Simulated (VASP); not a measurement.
# HgPt (P4/mmm) in VASP: a series of runs

Runs on HgPt. Level: r2SCAN. Tasks: single point, relaxation of shape and atoms at fixed volume.

Everything below comes from runs of VASP 6.6.1. Logs are shortened: lines on timing, memory, paths and dates and some standing lists are left out, and cuts for length are marked.

### Step 1. The cell of the first run

It takes space group P4/mmm (No. 123, tetragonal). The conventional cell has a = 3.063 Å, b = 3.063 Å, c = 3.975 Å, α = 90.00°, β = 90.00°, γ = 90.00°. Within 4.0 Å of Hg (site symmetry 4/mmm) lie 8 Pt at 2.94 Å and 6 Hg at 3.06 to 3.98 Å. Within 4.0 Å of Pt (site symmetry 4/mmm) lie 8 Hg at 2.94 Å and 6 Pt at 3.06 to 3.98 Å.

### Step 2. Single point, r2SCAN (18.65 Å³/atom)

The input, POSCAR:

```
HgPt
1.0
    3.0628204501      0.0000000000      0.0000000000
    0.0000000000      3.0628204501      0.0000000000
    0.0000000000      0.0000000000      3.9753555040
Hg Pt
1 1
Direct
    0.0000000000      0.0000000000      0.0000000000
    0.5000000000      0.5000000000      0.5000000000
```

The input, INCAR.step1:

```
SYSTEM = HgPt
ALGO = Normal
EDIFF = 1E-5
ENCUT = 630
GGA = PE
GGA_COMPAT = .FALSE.
ISMEAR = 0
LASPH = .TRUE.
LCHARG = .FALSE.
LREAL = .FALSE.
LWAVE = .TRUE.
NBANDS = 26
NELM = 120
PREC = Accurate
SIGMA = 0.1
```

The input, INCAR.step2:

```
SYSTEM = HgPt
ALGO = Normal
EDIFF = 1E-6
ENCUT = 630
GGA_COMPAT = .FALSE.
ISIF = 2
ISMEAR = 0
ISTART = 1
LASPH = .TRUE.
LCHARG = .FALSE.
LMIXTAU = .TRUE.
LREAL = .FALSE.
LWAVE = .FALSE.
METAGGA = R2SCAN
NBANDS = 26
NELM = 120
PREC = Accurate
SIGMA = 0.1
```

The input, KPOINTS:

```
k-points
0
G
  14 14 12
  0 0 0
```

Potentials or basis: VASP PAW PBE potentials, release 64 (Hg_sv_GW, Pt_sv_GW).

Run with:

```bash
cat potpaw_PBE.64/Hg_sv_GW/POTCAR potpaw_PBE.64/Pt_sv_GW/POTCAR > POTCAR
cp INCAR.step1 INCAR
mpirun -np 1 vasp_std > vasp.out
cp INCAR.step2 INCAR
mpirun -np 1 vasp_std > vasp.out
```

OUTCAR:

```text
SYSTEM = HgPt
   EDIFF = 1E-6
   ENCUT = 630
   ISIF = 2
   ISMEAR = 0
   ISTART = 1
   LASPH = .TRUE.
   LREAL = .FALSE.
   METAGGA = R2SCAN
   NELM = 120
   PREC = Accurate

 ion  position               nearest neighbor table
   1  0.000  0.000  0.000-   2 2.94   2 2.94   2 2.94   2 2.94   2 2.94   2 2.94   2 2.94   2 2.94

   2  0.500  0.500  0.500-   1 2.94   1 2.94   1 2.94   1 2.94   1 2.94   1 2.94   1 2.94   1 2.94

  LATTYP: Found a simple tetragonal cell.
 ALAT       =     3.0628204501
 C/A-ratio  =     1.2979394544

  Lattice vectors:

 A1 = (   3.0628204501,   0.0000000000,   0.0000000000)
 A2 = (   0.0000000000,   3.0628204501,   0.0000000000)
 A3 = (   0.0000000000,   0.0000000000,   3.9753555040)

Analysis of symmetry for initial positions (statically):
=====================================================================
 Subroutine PRICEL returns:
 Original cell was already a primitive cell.

 Routine SETGRP: Setting up the symmetry group for a
 simple tetragonal supercell.

 Subroutine GETGRP returns: Found 16 space group operations
 (whereof 16 operations were pure point group operations)
 out of a pool of 16 trial point group operations.

The static configuration has the point symmetry D_4h.

Analysis of symmetry for dynamics (positions and initial velocities):
=====================================================================
 Subroutine PRICEL returns:
 Original cell was already a primitive cell.

 Routine SETGRP: Setting up the symmetry group for a
 simple tetragonal supercell.

 Subroutine GETGRP returns: Found 16 space group operations
 (whereof 16 operations were pure point group operations)
 out of a pool of 16 trial point group operations.

The dynamic configuration has the point symmetry D_4h.

 Subroutine INISYM returns: Found 16 space group operations
 (whereof 16 operations are pure point group operations),
 and found     1 'primitive' translations

----------------------------------------------------------------------------------------

                                     Primitive cell

  volume of cell :      37.2923

  direct lattice vectors                    reciprocal lattice vectors
     3.062820450  0.000000000  0.000000000     0.326496449  0.000000000  0.000000000
     0.000000000  3.062820450  0.000000000     0.000000000  0.326496449  0.000000000
     0.000000000  0.000000000  3.975355504     0.000000000  0.000000000  0.251549830

  length of vectors
     3.062820450  3.062820450  3.975355504     0.326496449  0.326496449  0.251549830

  position of ions in fractional coordinates (direct lattice)
     0.000000000  0.000000000  0.000000000
     0.500000000  0.500000000  0.500000000

  ion indices of the primitive-cell ions
   primitive index   ion index
                 1           1
                 2           2

----------------------------------------------------------------------------------------

 KPOINTS: k-points

Automatic generation of k-mesh.
 Grid dimensions read from file:
 generate k-points for:   14   14   12

 Generating k-lattice:

  Cartesian coordinates                     Fractional coordinates (reciprocal lattice)
     0.023321175  0.000000000  0.000000000     0.071428571  0.000000000  0.000000000
     0.000000000  0.023321175  0.000000000     0.000000000  0.071428571  0.000000000
     0.000000000  0.000000000  0.020962486     0.000000000  0.000000000  0.083333333

  Length of vectors
     0.023321175  0.023321175  0.020962486

  Shift w.r.t. Gamma in fractional coordinates (k-lattice)
     0.000000000  0.000000000  0.000000000

 Subroutine IBZKPT returns following result:
 ===========================================

 Found    252 irreducible k-points:

 Following reciprocal coordinates:
            Coordinates               Weight
  0.000000  0.000000  0.000000      1.000000
  0.071429  0.000000  0.000000      4.000000
  0.142857  0.000000  0.000000      4.000000
  0.214286  0.000000  0.000000      4.000000
  0.285714  0.000000  0.000000      4.000000
  0.357143  0.000000  0.000000      4.000000
[... 16 lines left out ...]
  0.285714  0.214286  0.000000      8.000000
  0.357143  0.214286  0.000000      8.000000
 [... further k-points ...]
   k-points           NKPTS =    252   k-points in BZ     NKDIM =    252   number of bands    NBANDS=     26
   number of dos      NEDOS =    301   number of ions     NIONS =      2
   total plane-waves  NPLWV =  28224
   dimension x,y,z NGX =    28 NGY =   28 NGZ =   36
   dimension x,y,z NGXF=    56 NGYF=   56 NGZF=   72
   ions per type =               1   1
   NGX,Y,Z   is equivalent  to a cutoff of  15.20, 15.20, 15.05 a.u.
   NGXF,Y,Z  is equivalent  to a cutoff of  30.40, 30.40, 30.11 a.u.
 SYSTEM =  HgPt
   PREC   = accura    normal or accurate (medium, high low for compatibility)
   ISTART =      1    job   : 0-new  1-cont  2-samecut
   ICHARG =      0    charge: 1-file 2-atom 10-const
   ISPIN  =      1    spin polarized calculation?
   LNONCOLLINEAR =      F non collinear calculations
   LSORBIT =      F    spin-orbit coupling
   LASPH  =      T    aspherical Exc in radial PAW
   ENCUT  =  630.0 eV  46.30 Ry    6.80 a.u.   6.27  6.27  8.14*2*pi/ulx,y,z
   NELM   =    120;   NELMIN=  2; NELMDL=  0     # of ELM steps
   EDIFF  = 0.1E-05   stopping-criterion for ELM
   LREAL  =      F    real-space projection
   EDIFFG = 0.1E-04   stopping-criterion for IOM
   NSW    =      0    number of steps for IOM
   IBRION =     -1    ionic relax: 0-MD 1-quasi-New 2-CG
   NFREE  =      0    steps in history (QN), initial steepest desc. (CG)
   ISIF   =      2    stress and relaxation
   ISYM   =      2    0-nonsym 1-usesym 2-fastsym
   POTIM  = 0.5000    time-step for ionic-motion
   TEBEG  =    0.0;   TEEND  =   0.0 temperature during run
   PSTRESS=    0.0 pullay stress
   NELECT =      38.0000    total number of electrons
   NUPDOWN=      -1.0000    fix difference up-down
   EMIN   =  10.00;   EMAX   =-10.00  energy-range for DOS
   EFERMI =   0.00;   METHOD = LEGACY
   ISMEAR =     0;   SIGMA  =   0.10  broadening in eV -4-tet -1-fermi 0-gaus
   EFERMI_NEDOS =   21; number of points for ismear=-14 and -15
   IALGO  =     38    algorithm
   IMIX   =      4    mixing-type and parameters
     AMIX     =   0.40;   BMIX     =  1.00
     AMIX_MAG =   1.60;   BMIX_MAG =  1.00
  volume/ion in A,a.u.               =      18.65       125.83
  Fermi-wavevector in a.u.,A,eV,Ry     =   1.647390  3.113115 36.924754  2.713893
  Thomas-Fermi vector in A             =   2.736857
   LORBIT       =      0    0 simple, 1 ext, 2 COOP (PROOUT), +10 PAW based schemes
   METAGGA = R2SCAN    functional components
   LHFCALC =     F    Hartree Fock is set to
   AEXX    =    0.0000 exact exchange contribution
   IVDW    =     0    specifies the selected vdW correction
   LEPSILON=     F    determine dielectric tensor
   LRPA    =     F    only Hartree local field effects (RPA)
 non-spin polarized calculation
 Gauss-broadening in eV      SIGMA  =   0.10
  energy-cutoff  :      630.00
  volume of cell :       37.29
 maximum number of plane-waves:      1354
 NGX is ok and might be reduce to    28
   NGX = 13   NGY = 13   NGZ = 17

 number of electron      38.0000004 magnetization

 Free energy of the ion-electron system (eV)
  ---------------------------------------------------
  ext. energy  EPLUGINS =         0.00000000
  ---------------------------------------------------
  free energy    TOTEN  =      -100.66413859 eV

  energy without entropy =     -100.66137160  energy(sigma->0) =     -100.66275510

 E-fermi :   7.8436     XC(G=0): -13.6711

 val. band max:        7.8367237911   @ k =   0.1429   0.0000   0.2500
 cond. band min:       7.8658398741   @ k =   0.3571   0.2143   0.5000
 fundamental gap:      0.0291160830
 Fermi energy:         7.8436284090

 k-point     1 :       0.0000    0.0000    0.0000
  band No.  band energies     occupation
      1    -109.6300      2.00000
      2     -91.9225      2.00000
      3     -57.3674      2.00000
      4     -57.3674      2.00000
      5     -57.3499      2.00000
      6     -45.5728      2.00000
[... 18 lines left out ...]
     25      23.4998      0.00000
     26      25.3804      0.00000

 k-point     2 :       0.0714    0.0000    0.0000
  band No.  band energies     occupation
      1    -109.6300      2.00000
      2     -91.9226      2.00000
      3     -57.3693      2.00000
      4     -57.3672      2.00000
      5     -57.3498      2.00000
      6     -45.5725      2.00000
[... 18 lines left out ...]
     25      23.8232      0.00000
     26      25.2517      0.00000

 k-point     3 :       0.1429    0.0000    0.0000
  band No.  band energies     occupation
      1    -109.6298      2.00000
      2     -91.9221      2.00000
      3     -57.3747      2.00000
      4     -57.3668      2.00000
      5     -57.3493      2.00000
      6     -45.5715      2.00000
[... 18 lines left out ...]
     25      23.8229      0.00000
     26      24.5117      0.00000

 k-point     4 :       0.2143    0.0000    0.0000
  band No.  band energies     occupation
      1    -109.6296      2.00000
      2     -91.9216      2.00000
      3     -57.3825      2.00000
      4     -57.3662      2.00000
      5     -57.3486      2.00000
      6     -45.5702      2.00000
[... 18 lines left out ...]
     25      23.1373      0.00000
     26      24.2628      0.00000
[... 496 lines left out ...]
      1    -109.6292      2.00000
      2     -91.9205      2.00000
      3     -57.3814      2.00000
      4     -57.3813      2.00000
      5     -57.3473      2.00000
      6     -45.5674      2.00000
[... 18 lines left out ...]
     25      23.5252      0.00000
     26      23.9087      0.00000

 k-point    23 :       0.2857    0.2143    0.0000
  band No.  band energies     occupation
      1    -109.6290      2.00000
      2     -91.9199      2.00000
      3     -57.3900      2.00000
      4     -57.3807      2.00000
      5     -57.3466      2.00000
      6     -45.5659      2.00000
[... 18 lines left out ...]
     25      22.2886      0.00000
     26      22.5202      0.00000

 k-point    24 :       0.3571    0.2143    0.0000
  band No.  band energies     occupation
      1    -109.6288      2.00000
      2     -91.9194      2.00000
      3     -57.3978      2.00000
      4     -57.3801      2.00000
      5     -57.3460      2.00000
      6     -45.5824      2.00000
[... 18 lines left out ...]
     25      20.9012      0.00000
     26      21.3396      0.00000

 [... further k-points ...]
[... 5 lines left out ...]
  --------------------------------------------------------------------------------------
  -------------------------------------------------------------------------------------
  Total       -1.9261330     -1.9261330     -1.9491244      0.0000000      0.0000000      0.0000000
  in kB      -82.7518691    -82.7518691    -83.7396397      0.0000000      0.0000000      0.0000000
  external PRESSURE =     -83.0811260 kB  Pullay stress =       0.0000000 kB

 VOLUME and BASIS-vectors are now :
 -----------------------------------------------------------------------------
  energy-cutoff  :      630.00
  volume of cell :       37.29
      direct lattice vectors                 reciprocal lattice vectors
     3.062820450  0.000000000  0.000000000     0.326496449  0.000000000  0.000000000
     0.000000000  3.062820450  0.000000000     0.000000000  0.326496449  0.000000000
     0.000000000  0.000000000  3.975355504     0.000000000  0.000000000  0.251549830

 POSITION                                       TOTAL-FORCE (eV/Angst)
 -----------------------------------------------------------------------------------
      0.00000      0.00000      0.00000         0.000000      0.000000      0.000000
      1.53141      1.53141      1.98768         0.000000      0.000000      0.000000
 -----------------------------------------------------------------------------------
    total drift:                               -0.000000      0.000000      0.000000

  FREE ENERGIE OF THE ION-ELECTRON SYSTEM (eV)
  ---------------------------------------------------
  free  energy   TOTEN  =      -100.6641385930 eV

  energy  without entropy=     -100.6613716008  energy(sigma->0) =     -100.66275510
```

Run time: 12 min. Hardware: 1 thread of Intel Xeon Platinum 8488C (Sapphire Rapids), shared host; peak memory 0.49 GiB.

Results:

```
Free energy            : -100.6641 eV
Pressure               : -8.3 GPa
Band gap on the k mesh : zero (bands 19 and 20 overlap by 3.83 eV)
```

Stress tensor (GPa, compression positive):
```
-8.28  0.00  0.00
 0.00 -8.28  0.00
 0.00  0.00 -8.37
```

Levels at points of the mesh, in eV from the Fermi level:
```tsv
k point	band 17	band 18	band 19	band 20	band 21	band 22
(0.00, 0.00, 0.00)	-1.18	-1.18	-0.91	1.83	6.06	8.59
(0.50, 0.00, 0.00)	-3.43	-2.18	-1.57	0.77	8.62	9.50
(0.50, 0.50, 0.00)	-1.50	-0.04	0.34	0.34	3.55	4.97
(0.00, 0.00, 0.50)	-2.19	-2.00	-2.00	-1.04	13.27	13.27
(0.50, 0.00, 0.50)	-1.25	-1.18	-1.09	-0.66	2.28	2.84
(0.50, 0.50, 0.50)	-1.58	-0.03	1.51	4.89	5.95	5.95
```

Caveat: the cell stands under tension; the PAW data sets were made with another functional, which shifts forces and pressure a little; spin-orbit coupling is left out, which moves the levels of the heavy elements.

### Step 3. Relaxation of shape and atoms at fixed volume, r2SCAN (15.48 Å³/atom)

This run uses another cell than the first one, of 15.48 Å³/atom.

The input, POSCAR:

```
HgPt
1.0
    2.8760215335      0.0000000000      0.0000000000
    0.0000000000      2.8760215335      0.0000000000
    0.0000000000      0.0000000000      3.7429289981
Hg Pt
1 1
Direct
    0.0000000000      0.0000000000      0.0000000000
    0.5000000000      0.5000000000      0.5000000000
```

The input, INCAR.step1:

```
SYSTEM = HgPt
  ALGO = Normal
  EDIFF = 1E-4
  ENCUT = 600
  GGA = PE
  ISMEAR = 0
  LASPH = .True.
  LCHARG = .False.
  LREAL = .False.
  LWAVE = .True.
  NELM = 80
  PREC = Accurate
  SIGMA = 0.1
```

The input, INCAR.step2:

```
SYSTEM = HgPt
  ALGO = Normal
  EDIFF = 1E-6
  EDIFFG = -0.01
  ENCUT = 600
  IBRION = 2
  ISIF = 4
  ISMEAR = 0
  ISTART = 1
  LASPH = .True.
  LCHARG = .False.
  LMIXTAU = .True.
  LREAL = .False.
  LWAVE = .False.
  METAGGA = R2SCAN
  NELM = 80
  NSW = 50
  PREC = Accurate
  SIGMA = 0.1
```

The input, KPOINTS:

```
k-points
0
Gamma
  14 14 12
  0 0 0
```

Potentials or basis: VASP PAW PBE potentials, release 64 (Hg, Pt).

Run with:

```bash
cat potpaw_PBE.64/Hg/POTCAR potpaw_PBE.64/Pt/POTCAR > POTCAR
cp INCAR.step1 INCAR
mpirun -np 1 vasp_std > vasp.out
cp INCAR.step2 INCAR
mpirun -np 1 vasp_std > vasp.out
```

Wall time 16 min (1 thread of Oxide Virtual Turin-like, shared host); peak memory 0.26 GiB.

The run converged. Its results:

- Free energy: -100.4131 eV
- Energy gained by relaxing: 0.2 meV/atom
- Ionic steps: 3
- Pressure after relaxing: 33.0 GPa
- Band gap on the k mesh: zero (bands 11 and 12 overlap by 4.54 eV)

The path:
| step | energy change (eV) | largest force (eV/Å) | pressure (GPa) | volume (Å³) |
| --- | --- | --- | --- | --- |
| 1 | 0.0000 | 0.0000 | 33.10 | 30.96 |
| 2 | -0.0003 | 0.0000 | 33.06 | 30.96 |
| 3 | -0.0005 | 0.0000 | 33.04 | 30.96 |

Final structure:
```
CELL_PARAMETERS angstrom
2.86701 0.00000 0.00000
0.00000 2.86701 0.00000
0.00000 0.00000 3.76649
ATOMIC_POSITIONS crystal
Hg 0.00000 0.00000 0.00000
Pt 0.50000 0.50000 0.50000
```

Levels at points of the mesh, in eV from the Fermi level:
| k point | band 7 | band 8 | band 9 | band 10 | band 11 | band 12 | band 13 | band 14 | band 15 |
| --- | --- | --- | --- | --- | --- | --- | --- | --- | --- |
| (0.00, 0.00, 0.00) | -4.74 | -3.61 | -1.36 | -1.36 | -1.08 | 1.25 | 7.66 | 9.37 | 9.37 |
| (0.50, 0.00, 0.00) | -4.92 | -4.69 | -3.66 | -2.91 | -2.06 | 1.10 | 9.51 | 10.86 | 11.12 |
| (0.50, 0.50, 0.00) | -1.78 | -1.78 | -1.68 | -0.29 | -0.29 | 0.10 | 5.05 | 6.48 | 10.07 |
| (0.00, 0.00, 0.50) | -7.00 | -5.36 | -3.03 | -2.65 | -2.65 | -1.28 | 15.24 | 15.24 | 15.58 |
| (0.50, 0.00, 0.50) | -4.28 | -2.31 | -1.88 | -1.55 | -1.37 | -1.26 | 3.25 | 3.85 | 14.30 |
| (0.50, 0.50, 0.50) | -5.32 | -5.32 | -2.14 | 0.10 | 2.33 | 6.21 | 6.55 | 6.55 | 6.71 |

Caveat: the PAW data sets were made with another functional, which shifts forces and pressure a little; spin-orbit coupling is left out, which moves the levels of the heavy elements.

The gap in the log of VASP goes by the Fermi energy; the results here count the filled bands.